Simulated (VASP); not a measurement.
# Be3Rh (P6_3/mmc) in VASP: single point with PBEsol+D3(BJ)

Aim: the single point of Be3Rh with PBEsol+D3(BJ).

All numbers are computed with VASP 6.6.1; they aren't measurements. Logs are shortened: lines on timing, memory, paths and dates and some standing lists are left out, and cuts for length are marked.

## Step 1: The cell of the first run

It takes space group P6_3/mmc (No. 194, hexagonal). Conventional cell: a = 4.809 Å, b = 4.809 Å, c = 3.743 Å, α = 90.00°, β = 90.00°, γ = 120.00°. Within 3.0 Å of Be (site symmetry mm2) lie 8 Be at 2.30 to 2.50 Å and 4 Rh at 2.36 to 2.41 Å. Within 3.1 Å of Rh (site symmetry -6m2) lie 12 Be at 2.36 to 2.41 Å.

## Step 2: Single point, PBEsol+D3(BJ)

INCAR

```
SYSTEM = Be3Rh
ALGO     = Normal         ! electronic algorithm
EDIFF    = 1E-7           ! SCF threshold, eV
ENCUT    = 520            ! plane-wave cutoff, eV
GGA      = PS             ! functional
ISIF     = 2              ! what is computed and relaxed
ISMEAR   = 0              ! smearing method
ISYM     = 0            
IVDW     = 12             ! dispersion correction
LASPH    = .True.         ! aspherical terms in the spheres
LCHARG   = .True.         ! write CHGCAR
LELF     = .True.         ! ELF
LREAL    = .False.        ! projectors in reciprocal space
LVHAR    = .True.       
LWAVE    = .False.        ! write WAVECAR
NBANDS   = 31             ! bands
NELM     = 80             ! most SCF steps
PREC     = Accurate       ! precision mode
SIGMA    = 0.15           ! smearing width, eV
```

KPOINTS

```
Automatic mesh
0
Gamma
  6 6 6
  0.5 0.5 0.5
```

POSCAR

```
Be3Rh
1.0
    4.8088810000      0.0000000000      0.0000000000
   -2.4044405000      4.1646131098      0.0000000000
    0.0000000000      0.0000000000      3.7433660000
Be Rh
6 2
Direct
    0.1601600000      0.3203200000      0.2500000000
    0.6796800000      0.8398400000      0.2500000000
    0.1601600000      0.8398400000      0.2500000000
    0.8398400000      0.6796800000      0.7500000000
    0.3203200000      0.1601600000      0.7500000000
    0.8398400000      0.1601600000      0.7500000000
    0.3333333333      0.6666666667      0.7500000000
    0.6666666667      0.3333333333      0.2500000000
```

Potentials or basis: VASP PAW PBE potentials, release 64 (Be, Rh_pv).

Run with:

```console
$ cat potpaw_PBE.64/Be/POTCAR potpaw_PBE.64/Rh_pv/POTCAR > POTCAR
$ mpirun -np 1 vasp_std > vasp.out
```

OUTCAR:

```text
SYSTEM = Be3Rh
   EDIFF = 1E-7
   ENCUT = 520
   GGA = PS
   ISIF = 2
   ISMEAR = 0
   ISYM = 0
   IVDW = 12
   LASPH = .True.
   LREAL = .False.
   NELM = 80
   PREC = Accurate
 IVDW          = 12

 ion  position               nearest neighbor table
   1  0.160  0.320  0.250-   6 2.30   6 2.30   5 2.30   5 2.30   2 2.31   3 2.31   7 2.36   7 2.36
                             8 2.41   8 2.41
   2  0.680  0.840  0.250-   4 2.30   4 2.30   6 2.30   6 2.30   3 2.31   1 2.31   7 2.36   7 2.36
                             8 2.41   8 2.41
   3  0.160  0.840  0.250-   4 2.30   4 2.30   5 2.30   5 2.30   2 2.31   1 2.31   7 2.36   7 2.36
                             8 2.41   8 2.41
   4  0.840  0.680  0.750-   3 2.30   3 2.30   2 2.30   2 2.30   5 2.31   6 2.31   8 2.36   8 2.36
                             7 2.41   7 2.41
   5  0.320  0.160  0.750-   1 2.30   1 2.30   3 2.30   3 2.30   6 2.31   4 2.31   8 2.36   8 2.36
                             7 2.41   7 2.41
   6  0.840  0.160  0.750-   1 2.30   1 2.30   2 2.30   2 2.30   5 2.31   4 2.31   8 2.36   8 2.36
                             7 2.41   7 2.41
   7  0.333  0.667  0.750-   3 2.36   3 2.36   2 2.36   2 2.36   1 2.36   1 2.36   4 2.41   5 2.41
                             6 2.41   6 2.41   4 2.41   5 2.41   8 3.35   8 3.35   8 3.35   8 3.35
   8  0.667  0.333  0.250-   6 2.36   6 2.36   5 2.36   5 2.36   4 2.36   4 2.36   1 2.41   2 2.41
                             3 2.41   3 2.41   1 2.41   2 2.41   7 3.35   7 3.35   7 3.35   7 3.35

IMPORTANT INFORMATION: All symmetrisations will be switched off!
NOSYMM: (Re-)initialisation of all symmetry stuff for point group C_1.

----------------------------------------------------------------------------------------

                                     Primitive cell

  volume of cell :      74.9689

  direct lattice vectors                    reciprocal lattice vectors
     4.808881000  0.000000000  0.000000000     0.207948585  0.120059172  0.000000000
    -2.404440500  4.164613110  0.000000000     0.000000000  0.240118343  0.000000000
     0.000000000  0.000000000  3.743366000     0.000000000  0.000000000  0.267139254

  length of vectors
     4.808881000  4.808881000  3.743366000     0.240118343  0.240118343  0.267139254

  position of ions in fractional coordinates (direct lattice)
     0.160160000  0.320320000  0.250000000
     0.679680000  0.839840000  0.250000000
     0.160160000  0.839840000  0.250000000
     0.839840000  0.679680000  0.750000000
     0.320320000  0.160160000  0.750000000
     0.839840000  0.160160000  0.750000000
     0.333333333  0.666666667  0.750000000
     0.666666667  0.333333333  0.250000000

  ion indices of the primitive-cell ions
   primitive index   ion index
                 1           1
                 2           2
                 3           3
                 4           4
                 5           5
                 6           6
                 7           7
                 8           8

----------------------------------------------------------------------------------------

 KPOINTS: Automatic mesh

Automatic generation of k-mesh.
 Grid dimensions read from file:
 generate k-points for:    6    6    6

 Generating k-lattice:

  Cartesian coordinates                     Fractional coordinates (reciprocal lattice)
     0.034658098  0.020009862  0.000000000     0.166666667  0.000000000  0.000000000
     0.000000000  0.040019724  0.000000000     0.000000000  0.166666667  0.000000000
     0.000000000  0.000000000  0.044523209     0.000000000  0.000000000  0.166666667

  Length of vectors
     0.040019724  0.040019724  0.044523209

  Shift w.r.t. Gamma in fractional coordinates (k-lattice)
     0.500000000  0.500000000  0.500000000

 Subroutine IBZKPT returns following result:
 ===========================================

 Found    324 irreducible k-points:

 Following reciprocal coordinates:
            Coordinates               Weight
  0.083333  0.083333  0.083333      2.000000
 -0.083333  0.166667  0.083333      2.000000
 -0.166667  0.083333  0.083333      2.000000
 -0.083333 -0.083333  0.083333      2.000000
  0.083333 -0.166667  0.083333      2.000000
  0.166667 -0.083333  0.083333      2.000000
[... 16 lines left out ...]
  0.083333  0.500000  0.083333      2.000000
  0.500000 -0.416667  0.083333      2.000000
 [... further k-points ...]
   k-points           NKPTS =    324   k-points in BZ     NKDIM =    324   number of bands    NBANDS=     31
   number of dos      NEDOS =    301   number of ions     NIONS =      8
   total plane-waves  NPLWV =  36288
   dimension x,y,z NGX =    36 NGY =   36 NGZ =   28
   dimension x,y,z NGXF=    72 NGYF=   72 NGZF=   56
   ions per type =               6   2
   NGX,Y,Z   is equivalent  to a cutoff of  12.45, 12.45, 12.44 a.u.
   NGXF,Y,Z  is equivalent  to a cutoff of  24.89, 24.89, 24.87 a.u.
 SYSTEM =  Be3Rh
   PREC   = accura    normal or accurate (medium, high low for compatibility)
   ISTART =      0    job   : 0-new  1-cont  2-samecut
   ICHARG =      2    charge: 1-file 2-atom 10-const
   ISPIN  =      1    spin polarized calculation?
   LNONCOLLINEAR =      F non collinear calculations
   LSORBIT =      F    spin-orbit coupling
   LASPH  =      T    aspherical Exc in radial PAW
   ENCUT  =  520.0 eV  38.22 Ry    6.18 a.u.   8.94  8.94  6.96*2*pi/ulx,y,z
   NELM   =     80;   NELMIN=  2; NELMDL= -5     # of ELM steps
   EDIFF  = 0.1E-06   stopping-criterion for ELM
   LREAL  =      F    real-space projection
   EDIFFG = 0.1E-05   stopping-criterion for IOM
   NSW    =      0    number of steps for IOM
   IBRION =     -1    ionic relax: 0-MD 1-quasi-New 2-CG
   NFREE  =      0    steps in history (QN), initial steepest desc. (CG)
   ISIF   =      2    stress and relaxation
   ISYM   =      0    0-nonsym 1-usesym 2-fastsym
   POTIM  = 0.5000    time-step for ionic-motion
   TEBEG  =    0.0;   TEEND  =   0.0 temperature during run
   PSTRESS=    0.0 pullay stress
   NELECT =      42.0000    total number of electrons
   NUPDOWN=      -1.0000    fix difference up-down
   EMIN   =  10.00;   EMAX   =-10.00  energy-range for DOS
   EFERMI =   0.00;   METHOD = LEGACY
   ISMEAR =     0;   SIGMA  =   0.15  broadening in eV -4-tet -1-fermi 0-gaus
   EFERMI_NEDOS =   21; number of points for ismear=-14 and -15
   IALGO  =     38    algorithm
   IMIX   =      4    mixing-type and parameters
     AMIX     =   0.40;   BMIX     =  1.00
     AMIX_MAG =   1.60;   BMIX_MAG =  1.00
  volume/ion in A,a.u.               =       9.37        63.24
  Fermi-wavevector in a.u.,A,eV,Ry     =   1.349577  2.550330 24.781073  1.821358
  Thomas-Fermi vector in A             =   2.477152
   LORBIT       =      0    0 simple, 1 ext, 2 COOP (PROOUT), +10 PAW based schemes
   GGA     = PS    functional components
   LHFCALC =     F    Hartree Fock is set to
   AEXX    =    0.0000 exact exchange contribution
   IVDW    =    12    specifies the selected vdW correction
   LEPSILON=     F    determine dielectric tensor
   LRPA    =     F    only Hartree local field effects (RPA)
 non-spin polarized calculation
 Gauss-broadening in eV      SIGMA  =   0.15
  energy-cutoff  :      520.00
  volume of cell :       74.97
 maximum number of plane-waves:      2037
   NGX = 17   NGY = 17   NGZ = 13

 number of electron      42.0000013 magnetization

 Free energy of the ion-electron system (eV)
  ---------------------------------------------------
  ext. energy  EPLUGINS =         0.00000000
  ---------------------------------------------------
  free energy    TOTEN  =       -43.85375114 eV

  energy without entropy =      -43.82745500  energy(sigma->0) =      -43.84060307

 E-fermi :   8.5861     XC(G=0): -11.8977

 val. band max:        8.4578651492   @ k =   0.4167  -0.1667  -0.0833
 cond. band min:       8.5986535561   @ k =  -0.0833  -0.1667   0.4167
 fundamental gap:      0.1407884069
 Fermi energy:         8.5861062498

 k-point     1 :       0.0833    0.0833    0.0833
  band No.  band energies     occupation
      1     -38.0179      2.00000
      2     -38.0160      2.00000
      3     -37.9851      2.00000
      4     -37.9831      2.00000
      5     -37.8951      2.00000
      6     -37.8679      2.00000
[... 23 lines left out ...]
     30      16.0116      0.00000
     31      16.5833      0.00000

 k-point     2 :      -0.0833    0.1667    0.0833
  band No.  band energies     occupation
      1     -38.0179      2.00000
      2     -38.0160      2.00000
      3     -37.9851      2.00000
      4     -37.9831      2.00000
      5     -37.8951      2.00000
      6     -37.8679      2.00000
[... 23 lines left out ...]
     30      16.0116      0.00000
     31      16.5833      0.00000

 k-point     3 :      -0.1667    0.0833    0.0833
  band No.  band energies     occupation
      1     -38.0179      2.00000
      2     -38.0160      2.00000
      3     -37.9851      2.00000
      4     -37.9831      2.00000
      5     -37.8951      2.00000
      6     -37.8679      2.00000
[... 23 lines left out ...]
     30      16.0116      0.00000
     31      16.5832      0.00000

 k-point     4 :      -0.0833   -0.0833    0.0833
  band No.  band energies     occupation
      1     -38.0179      2.00000
      2     -38.0160      2.00000
      3     -37.9851      2.00000
      4     -37.9831      2.00000
      5     -37.8951      2.00000
      6     -37.8679      2.00000
[... 635 lines left out ...]
     30      15.1625      0.00000
     31      15.5450      0.00000

 k-point    23 :       0.0833    0.5000    0.0833
  band No.  band energies     occupation
      1     -38.0206      2.00000
      2     -38.0087      2.00000
      3     -37.9921      2.00000
      4     -37.9801      2.00000
      5     -37.8863      2.00000
      6     -37.8763      2.00000
[... 23 lines left out ...]
     30      15.1625      0.00000
     31      15.5450      0.00000

 k-point    24 :       0.5000   -0.4167    0.0833
  band No.  band energies     occupation
      1     -38.0206      2.00000
      2     -38.0087      2.00000
      3     -37.9921      2.00000
      4     -37.9801      2.00000
      5     -37.8863      2.00000
      6     -37.8763      2.00000
[... 23 lines left out ...]
     30      15.1625      0.00000
     31      15.5450      0.00000

 [... further k-points ...]

------------------------ aborting loop because EDIFF is reached ----------------------------------------

 Edisp (eV)   -2.82503

 E8    (eV) :    -1.7137

  FORCE on cell =-STRESS in cart. coord.  units (eV):
  Direction    XX          YY          ZZ          XY          YZ          ZX
  --------------------------------------------------------------------------------------
  -------------------------------------------------------------------------------------
  Total      -3.95340    -3.95341    -3.82619    -0.00001     0.00000    -0.00000
  in kB     -84.48896   -84.48935   -81.77043    -0.00031     0.00001    -0.00001
  external pressure =      -83.58 kB  Pullay stress =        0.00 kB

 VOLUME and BASIS-vectors are now :
 -----------------------------------------------------------------------------
  energy-cutoff  :      520.00
  volume of cell :       74.97
      direct lattice vectors                 reciprocal lattice vectors
     4.808881000  0.000000000  0.000000000     0.207948585  0.120059172  0.000000000
    -2.404440500  4.164613110  0.000000000     0.000000000  0.240118343  0.000000000
     0.000000000  0.000000000  3.743366000     0.000000000  0.000000000  0.267139254

 POSITION                                       TOTAL-FORCE (eV/Angst)
 -----------------------------------------------------------------------------------
     -0.00000      1.33401      0.93584        -0.000000      0.075332      0.000000
      1.24915      3.49761      0.93584        -0.065239     -0.037665      0.000000
     -1.24915      3.49761      0.93584         0.065239     -0.037666      0.000000
      2.40444      2.83060      2.80752         0.000000     -0.075304     -0.000000
      1.15529      0.66700      2.80752         0.065216      0.037652     -0.000000
      3.65360      0.66700      2.80752        -0.065216      0.037652     -0.000000
     -0.00000      2.77641      2.80752         0.000000     -0.000000      0.000001
      2.40444      1.38820      0.93584        -0.000000      0.000000     -0.000000
 -----------------------------------------------------------------------------------
    total drift:                                0.000000     -0.000001      0.000000

  FREE ENERGIE OF THE ION-ELECTRON SYSTEM (eV)
  ---------------------------------------------------
  free  energy   TOTEN  =       -46.6787791492 eV

  energy  without entropy=      -46.6524830052  energy(sigma->0) =      -46.66563108
```

Wall time 19 min (1 thread of AMD EPYC 7R43 (Zen 3), shared host); peak memory 0.61 GiB.

Results:

```yaml
Free_energy: -46.6788 eV
Pressure: -8.4 GPa
Largest_force: 0.075 eV/Å
Band_gap_on_the_k_mesh: zero (bands 21 and 22 overlap by 1.76 eV)
Dispersion_energy_per_atom: -0.353 eV
```

Forces on the atoms (eV/Å):
```
Be   0.000  0.075  0.000
Be  -0.065 -0.038  0.000
Be   0.065 -0.038  0.000
Be   0.000 -0.075  0.000
Be   0.065  0.038  0.000
Be  -0.065  0.038  0.000
Rh   0.000  0.000  0.000
Rh   0.000  0.000  0.000
```

Caveat: the cell stands under tension; the PAW data sets were made with another functional, which shifts forces and pressure a little.
